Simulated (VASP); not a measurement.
# SrMg (Pm-3m) in VASP: further runs

Runs on SrMg. Level: PBEsol+D3(BJ). Tasks: single point.

Program: VASP 6.6.1. These are calculated values, not measurements. Logs are shortened: lines on timing, memory, paths and dates and some standing lists are left out, and cuts for length are marked.

## (1) The cell of the first run

Symmetry: Pm-3m, No. 221, cubic system. The conventional cell has a = 4.078 Å, b = 4.078 Å, c = 4.078 Å, α = 90.00°, β = 90.00°, γ = 90.00°. Sr (site symmetry m-3m) has 8 Mg at 3.53 Å and 6 Sr at 4.08 Å within 4.6 Å. Mg (site symmetry m-3m) has 8 Sr at 3.53 Å and 6 Mg at 4.08 Å within 4.6 Å.

## (2) Single point, PBEsol+D3(BJ)

The input, INCAR:

```
PREC = Accurate
ENCUT = 520
EDIFF = 1E-6
ISMEAR = 1
SIGMA = 0.02
LREAL = False
LASPH = True
NELM = 100
ALGO = Normal
ISIF = 2
LWAVE = False
LCHARG = True
GGA = PS
IVDW = 12
LELF = True
LVHAR = True
NBANDS = 13
```

The input, KPOINTS:

```
regular mesh
0
Gamma
  4 4 4
```

The input, POSCAR:

```
SrMg
1.0
    4.0781513557      0.0000000000      0.0000000000
    0.0000000000      4.0781513557      0.0000000000
    0.0000000000      0.0000000000      4.0781513557
Sr Mg
1 1
Direct
    0.5000000000      0.5000000000      0.5000000000
    0.0000000000      0.0000000000      0.0000000000
```

Potentials or basis: VASP PAW PBE potentials, release 64 (Sr_sv, Mg).

Run with:

```sh
$ cat potpaw_PBE.64/Sr_sv/POTCAR potpaw_PBE.64/Mg/POTCAR > POTCAR
$ mpirun -np 1 vasp_std > vasp.out
```

OUTCAR:

```text
PREC = Accurate
   ENCUT = 520
   EDIFF = 1E-6
   ISMEAR = 1
   LREAL = False
   LASPH = True
   NELM = 100
   ISIF = 2
   GGA = PS
   IVDW = 12
 IVDW          = 12

 ion  position               nearest neighbor table
   1  0.500  0.500  0.500-   2 3.53   2 3.53   2 3.53   2 3.53   2 3.53   2 3.53   2 3.53   2 3.53

   2  0.000  0.000  0.000-   1 3.53   1 3.53   1 3.53   1 3.53   1 3.53   1 3.53   1 3.53   1 3.53

  LATTYP: Found a simple cubic cell.
 ALAT       =     4.0781513557

  Lattice vectors:

 A1 = (   4.0781513557,   0.0000000000,   0.0000000000)
 A2 = (   0.0000000000,   4.0781513557,   0.0000000000)
 A3 = (   0.0000000000,   0.0000000000,   4.0781513557)

Analysis of symmetry for initial positions (statically):
=====================================================================
 Subroutine PRICEL returns:
 Original cell was already a primitive cell.

 Routine SETGRP: Setting up the symmetry group for a
 simple cubic supercell.

 Subroutine GETGRP returns: Found 48 space group operations
 (whereof 48 operations were pure point group operations)
 out of a pool of 48 trial point group operations.

The static configuration has the point symmetry O_h .

Analysis of symmetry for dynamics (positions and initial velocities):
=====================================================================
 Subroutine PRICEL returns:
 Original cell was already a primitive cell.

 Routine SETGRP: Setting up the symmetry group for a
 simple cubic supercell.

 Subroutine GETGRP returns: Found 48 space group operations
 (whereof 48 operations were pure point group operations)
 out of a pool of 48 trial point group operations.

The dynamic configuration has the point symmetry O_h .

 Subroutine INISYM returns: Found 48 space group operations
 (whereof 48 operations are pure point group operations),
 and found     1 'primitive' translations

----------------------------------------------------------------------------------------

                                     Primitive cell

  volume of cell :      67.8250

  direct lattice vectors                    reciprocal lattice vectors
     4.078151356  0.000000000  0.000000000     0.245209143  0.000000000  0.000000000
     0.000000000  4.078151356  0.000000000     0.000000000  0.245209143  0.000000000
     0.000000000  0.000000000  4.078151356     0.000000000  0.000000000  0.245209143

  length of vectors
     4.078151356  4.078151356  4.078151356     0.245209143  0.245209143  0.245209143

  position of ions in fractional coordinates (direct lattice)
     0.500000000  0.500000000  0.500000000
     0.000000000  0.000000000  0.000000000

  ion indices of the primitive-cell ions
   primitive index   ion index
                 1           1
                 2           2

----------------------------------------------------------------------------------------

 KPOINTS: regular mesh

Automatic generation of k-mesh.
 Grid dimensions read from file:
 generate k-points for:    4    4    4

 Generating k-lattice:

  Cartesian coordinates                     Fractional coordinates (reciprocal lattice)
     0.061302286  0.000000000  0.000000000     0.250000000  0.000000000  0.000000000
     0.000000000  0.061302286  0.000000000     0.000000000  0.250000000  0.000000000
     0.000000000  0.000000000  0.061302286     0.000000000  0.000000000  0.250000000

  Length of vectors
     0.061302286  0.061302286  0.061302286

  Shift w.r.t. Gamma in fractional coordinates (k-lattice)
     0.000000000  0.000000000  0.000000000

 Subroutine IBZKPT returns following result:
 ===========================================

 Found     10 irreducible k-points:

 Following reciprocal coordinates:
            Coordinates               Weight
  0.000000  0.000000  0.000000      1.000000
  0.250000  0.000000  0.000000      6.000000
  0.500000  0.000000  0.000000      3.000000
  0.250000  0.250000  0.000000     12.000000
  0.500000  0.250000  0.000000     12.000000
  0.500000  0.500000  0.000000      3.000000
  0.250000  0.250000  0.250000      8.000000
  0.500000  0.250000  0.250000     12.000000
  0.500000  0.500000  0.250000      6.000000
  0.500000  0.500000  0.500000      1.000000
   k-points           NKPTS =     10   k-points in BZ     NKDIM =     10   number of bands    NBANDS=     13
   number of dos      NEDOS =    301   number of ions     NIONS =      2
   total plane-waves  NPLWV =  27000
   dimension x,y,z NGX =    30 NGY =   30 NGZ =   30
   dimension x,y,z NGXF=    60 NGYF=   60 NGZF=   60
   ions per type =               1   1
   NGX,Y,Z   is equivalent  to a cutoff of  12.23, 12.23, 12.23 a.u.
   NGXF,Y,Z  is equivalent  to a cutoff of  24.46, 24.46, 24.46 a.u.
 SYSTEM =  unknown system
   PREC   = accura    normal or accurate (medium, high low for compatibility)
   ISTART =      0    job   : 0-new  1-cont  2-samecut
   ICHARG =      2    charge: 1-file 2-atom 10-const
   ISPIN  =      1    spin polarized calculation?
   LNONCOLLINEAR =      F non collinear calculations
   LSORBIT =      F    spin-orbit coupling
   LASPH  =      T    aspherical Exc in radial PAW
   ENCUT  =  520.0 eV  38.22 Ry    6.18 a.u.   7.58  7.58  7.58*2*pi/ulx,y,z
   NELM   =    100;   NELMIN=  2; NELMDL= -5     # of ELM steps
   EDIFF  = 0.1E-05   stopping-criterion for ELM
   LREAL  =      F    real-space projection
   EDIFFG = 0.1E-04   stopping-criterion for IOM
   NSW    =      0    number of steps for IOM
   IBRION =     -1    ionic relax: 0-MD 1-quasi-New 2-CG
   NFREE  =      0    steps in history (QN), initial steepest desc. (CG)
   ISIF   =      2    stress and relaxation
   ISYM   =      2    0-nonsym 1-usesym 2-fastsym
   POTIM  = 0.5000    time-step for ionic-motion
   TEBEG  =    0.0;   TEEND  =   0.0 temperature during run
   PSTRESS=    0.0 pullay stress
   NELECT =      12.0000    total number of electrons
   NUPDOWN=      -1.0000    fix difference up-down
   EMIN   =  10.00;   EMAX   =-10.00  energy-range for DOS
   EFERMI =   0.00;   METHOD = LEGACY
   ISMEAR =     1;   SIGMA  =   0.02  broadening in eV -4-tet -1-fermi 0-gaus
   EFERMI_NEDOS =   21; number of points for ismear=-14 and -15
   IALGO  =     38    algorithm
   IMIX   =      4    mixing-type and parameters
     AMIX     =   0.40;   BMIX     =  1.00
     AMIX_MAG =   1.60;   BMIX_MAG =  1.00
  volume/ion in A,a.u.               =      33.91       228.85
  Fermi-wavevector in a.u.,A,eV,Ry     =   0.919049  1.736750 11.492170  0.844651
  Thomas-Fermi vector in A             =   2.044199
   LORBIT       =      0    0 simple, 1 ext, 2 COOP (PROOUT), +10 PAW based schemes
   GGA     = PS    functional components
   LHFCALC =     F    Hartree Fock is set to
   AEXX    =    0.0000 exact exchange contribution
   IVDW    =    12    specifies the selected vdW correction
   LEPSILON=     F    determine dielectric tensor
   LRPA    =     F    only Hartree local field effects (RPA)
 non-spin polarized calculation
 Methfessel and Paxton  Order N= 1 SIGMA  =   0.02
  energy-cutoff  :      520.00
  volume of cell :       67.83
 maximum number of plane-waves:      1856
   NGX = 15   NGY = 15   NGZ = 15

 number of electron      12.0000000 magnetization

 Free energy of the ion-electron system (eV)
  ---------------------------------------------------
  ext. energy  EPLUGINS =         0.00000000
  ---------------------------------------------------
  free energy    TOTEN  =        -3.56806707 eV

  energy without entropy =       -3.56794972  energy(sigma->0) =       -3.56802795

 E-fermi :   2.1632     XC(G=0):  -8.2626

 val. band max:        2.1517486005   @ k =   0.2500   0.2500   0.0000
 cond. band min:       2.4280367585   @ k =   0.2500   0.2500   0.0000
 fundamental gap:      0.2762881581
 Fermi energy:         2.1631813788

 k-point     1 :       0.0000    0.0000    0.0000
  band No.  band energies     occupation
      1     -33.6233      2.00000
      2     -15.5991      2.00000
      3     -15.5991      2.00000
      4     -15.5991      2.00000
      5      -2.8526      2.00000
      6       2.8809      0.00000
      7       2.8809      0.00000
      8       6.0475      0.00000
      9       6.0475      0.00000
     10       6.0475      0.00000
     11       6.8479      0.00000
     12       6.8479      0.00000
     13       6.8479      0.00000

 k-point     2 :       0.2500    0.0000    0.0000
  band No.  band energies     occupation
      1     -33.6185      2.00000
      2     -15.6962      2.00000
      3     -15.5904      2.00000
      4     -15.5904      2.00000
      5      -2.1821      2.00000
      6       1.9104      2.00000
      7       3.2543      0.00000
      8       4.9438      0.00000
      9       4.9438      0.00000
     10       6.0378      0.00000
     11       7.0201      0.00000
     12       8.1570      0.00000
     13       8.1570      0.00000

 k-point     3 :       0.5000    0.0000    0.0000
  band No.  band energies     occupation
      1     -33.6138      2.00000
      2     -15.7905      2.00000
      3     -15.5818      2.00000
      4     -15.5818      2.00000
      5      -0.5533      2.00000
      6      -0.2316      2.00000
      7       3.7916      0.00000
      8       4.3786      0.00000
      9       4.3786      0.00000
     10       7.2142      0.00000
     11       7.2276      0.00000
     12       8.0268      0.00000
     13       9.3440      0.00000
[... 81 lines left out ...]
 k-point     9 :       0.5000    0.5000    0.2500
  band No.  band energies     occupation
      1     -33.5999      2.00000
      2     -15.7495      2.00000
      3     -15.7495      2.00000
      4     -15.6521      2.00000
      5       0.4172      2.00000
      6       1.7887      2.00000
      7       1.7887      2.00000
      8       3.5285      0.00000
      9       4.9852      0.00000
     10       5.3257      0.00000
     11       5.3257      0.00000
     12       8.3295      0.00000
     13       8.4517      0.00000

 k-point    10 :       0.5000    0.5000    0.5000
  band No.  band energies     occupation
      1     -33.5954      2.00000
      2     -15.7371      2.00000
      3     -15.7371      2.00000
      4     -15.7371      2.00000
      5       1.4814      2.00000
      6       1.4814      2.00000
      7       1.4814      2.00000
      8       2.9102      0.00000
      9       5.4301      0.00000
     10       5.4301      0.00000
     11       5.4301      0.00000
     12       8.3972      0.00000
     13       8.3972      0.00000

------------------------ aborting loop because EDIFF is reached ----------------------------------------

 Edisp (eV)   -0.53147

 E8    (eV) :    -0.3847

  FORCE on cell =-STRESS in cart. coord.  units (eV):
  Direction    XX          YY          ZZ          XY          YZ          ZX
  --------------------------------------------------------------------------------------
  -------------------------------------------------------------------------------------
  Total      -0.03599    -0.03599    -0.03599     0.00000     0.00000    -0.00000
  in kB      -0.85020    -0.85020    -0.85020     0.00000     0.00000    -0.00000
  external pressure =       -0.85 kB  Pullay stress =        0.00 kB

 VOLUME and BASIS-vectors are now :
 -----------------------------------------------------------------------------
  energy-cutoff  :      520.00
  volume of cell :       67.83
      direct lattice vectors                 reciprocal lattice vectors
     4.078151356  0.000000000  0.000000000     0.245209143  0.000000000  0.000000000
     0.000000000  4.078151356  0.000000000     0.000000000  0.245209143  0.000000000
     0.000000000  0.000000000  4.078151356     0.000000000  0.000000000  0.245209143

 POSITION                                       TOTAL-FORCE (eV/Angst)
 -----------------------------------------------------------------------------------
      2.03908      2.03908      2.03908         0.000000      0.000000      0.000000
      0.00000      0.00000      0.00000         0.000000      0.000000      0.000000
 -----------------------------------------------------------------------------------
    total drift:                                0.000000      0.000000      0.000000

  FREE ENERGIE OF THE ION-ELECTRON SYSTEM (eV)
  ---------------------------------------------------
  free  energy   TOTEN  =        -4.0995349080 eV

  energy  without entropy=       -4.0994175581  energy(sigma->0) =       -4.09949579
```

Wall time 5.2 s (1 thread of AMD EPYC 9R45 (Zen 5), shared host); peak memory 0.14 GiB.

What came out:

| Quantity | Value |
| --- | --- |
| Free energy | -4.0995 eV |
| Pressure | -0.1 GPa |
| Band gap on the k mesh | zero (band 6 reaches 2.88 eV, above the bottom of band 7 at 1.48 eV) |
| Dispersion energy per atom | -0.266 eV |

Levels at points of the mesh, in eV from the Fermi level:
```tsv
k point	band 4	band 5	band 6	band 7	band 8	band 9
(0.00, 0.00, 0.00)	-17.76	-5.02	0.72	0.72	3.88	3.88
(0.50, 0.00, 0.00)	-17.74	-2.72	-2.39	1.63	2.22	2.22
(0.50, 0.50, 0.00)	-17.73	-2.27	-0.03	-0.03	0.27	3.09
(0.50, 0.50, 0.50)	-17.90	-0.68	-0.68	-0.68	0.75	3.27
```

Caveat: the k points lie up to 0.39 Å⁻¹ apart; three body term missing; the PAW data sets were made with another functional, which shifts forces and pressure a little; pairwise dispersion overbinds metals, which lowers pressure and volume.

## (3) Single point, PBEsol+D3(BJ)

This run uses another cell than the first one, of 36.79 Å³/atom, 1.085 times its volume.

The input, INCAR:

```
ALGO = Normal
EDIFF = 1E-6
ENCUT = 520
GGA = PS
ISIF = 2
ISMEAR = 1
IVDW = 12
LASPH = T
LCHARG = T
LELF = T
LREAL = F
LVHAR = T
LWAVE = F
NBANDS = 13
NELM = 60
PREC = Accurate
SIGMA = 0.02
```

The input, KPOINTS:

```
k-points
0
Gamma
  4 4 4
```

The input, POSCAR:

```
SrMg
1.0
    4.1903180000      0.0000000000      0.0000000000
    0.0000000000      4.1903180000      0.0000000000
    0.0000000000      0.0000000000      4.1903180000
Sr Mg
1 1
Direct
    0.5000000000      0.5000000000      0.5000000000
    0.0000000000      0.0000000000      0.0000000000
```

Potentials or basis: VASP PAW PBE potentials, release 64 (Sr_sv, Mg).

Run with:

```sh
$ cat potpaw_PBE.64/Sr_sv/POTCAR potpaw_PBE.64/Mg/POTCAR > POTCAR
$ mpirun -np 1 vasp_std > vasp.out
```

OUTCAR:

```text
EDIFF = 1E-6
   ENCUT = 520
   GGA = PS
   ISIF = 2
   ISMEAR = 1
   IVDW = 12
   LASPH = T
   LREAL = F
   NELM = 60
   PREC = Accurate
 IVDW          = 12

 ion  position               nearest neighbor table
   1  0.500  0.500  0.500-   2 3.63   2 3.63   2 3.63   2 3.63   2 3.63   2 3.63   2 3.63   2 3.63

   2  0.000  0.000  0.000-   1 3.63   1 3.63   1 3.63   1 3.63   1 3.63   1 3.63   1 3.63   1 3.63

  LATTYP: Found a simple cubic cell.
 ALAT       =     4.1903180000

[... 333 lines left out ...]
------------------------ aborting loop because EDIFF is reached ----------------------------------------

 Edisp (eV)   -0.48809

 E8    (eV) :    -0.3532

  FORCE on cell =-STRESS in cart. coord.  units (eV):
  Direction    XX          YY          ZZ          XY          YZ          ZX
  --------------------------------------------------------------------------------------
  -------------------------------------------------------------------------------------
  Total      -0.79139    -0.79139    -0.79139     0.00000     0.00000    -0.00000
  in kB     -17.23286   -17.23286   -17.23286     0.00000     0.00000    -0.00000
  external pressure =      -17.23 kB  Pullay stress =        0.00 kB

 VOLUME and BASIS-vectors are now :
 -----------------------------------------------------------------------------
  energy-cutoff  :      520.00
  volume of cell :       73.58
      direct lattice vectors                 reciprocal lattice vectors
     4.190318000  0.000000000  0.000000000     0.238645372  0.000000000  0.000000000
     0.000000000  4.190318000  0.000000000     0.000000000  0.238645372  0.000000000
     0.000000000  0.000000000  4.190318000     0.000000000  0.000000000  0.238645372

 POSITION                                       TOTAL-FORCE (eV/Angst)
 -----------------------------------------------------------------------------------
      2.09516      2.09516      2.09516         0.000000      0.000000      0.000000
      0.00000      0.00000      0.00000         0.000000      0.000000      0.000000
 -----------------------------------------------------------------------------------
    total drift:                                0.000000     -0.000000     -0.000000

  FREE ENERGIE OF THE ION-ELECTRON SYSTEM (eV)
  ---------------------------------------------------
  free  energy   TOTEN  =        -4.0650531514 eV

  energy  without entropy=       -4.0648315276  energy(sigma->0) =       -4.06497928
```

OSZICAR:

```text
N       E                     dE             d eps       ncg     rms          rms(c)
DAV:   1     0.479811096928E+02    0.47981E+02   -0.54701E+03   260   0.755E+02
DAV:   2     0.668254501761E-03   -0.47980E+02   -0.46471E+02   320   0.165E+02
DAV:   3    -0.352890492157E+01   -0.35296E+01   -0.35089E+01   499   0.334E+01
DAV:   4    -0.359730691689E+01   -0.68402E-01   -0.68394E-01   288   0.410E+00
DAV:   5    -0.360042082162E+01   -0.31139E-02   -0.31137E-02   432   0.564E-01    0.161E+01
DAV:   6    -0.358452974347E+01    0.15891E-01   -0.18425E-02   318   0.112E+00    0.879E+00
DAV:   7    -0.357743438207E+01    0.70954E-02   -0.27356E-02   303   0.137E+00    0.428E-01
DAV:   8    -0.357693144670E+01    0.50294E-03   -0.23262E-03   400   0.289E-01    0.136E-01
DAV:   9    -0.357695200992E+01   -0.20563E-04   -0.52845E-05   320   0.530E-02    0.299E-02
DAV:  10    -0.357695858128E+01   -0.65714E-05   -0.11246E-05   422   0.193E-02    0.222E-02
DAV:  11    -0.357695840499E+01    0.17629E-06   -0.30485E-07   220   0.443E-03
   1 F= -.40650532E+01 E0= -.40649793E+01  d E =-.221624E-03
```

It took 6.2 s on 1 thread of AMD EPYC 9R45 (Zen 5), shared host; peak memory 0.15 GiB.

What came out:

| Quantity | Value |
| --- | --- |
| Free energy | -4.0651 eV |
| Pressure | -1.7 GPa |
| Band gap on the k mesh | zero (band 6 reaches 2.63 eV, above the bottom of band 7 at 1.27 eV) |
| Dispersion energy per atom | -0.244 eV |

Caveat: the k points lie up to 0.37 Å⁻¹ apart; three body term missing; the PAW data sets were made with another functional, which shifts forces and pressure a little; pairwise dispersion overbinds metals, which lowers pressure and volume.
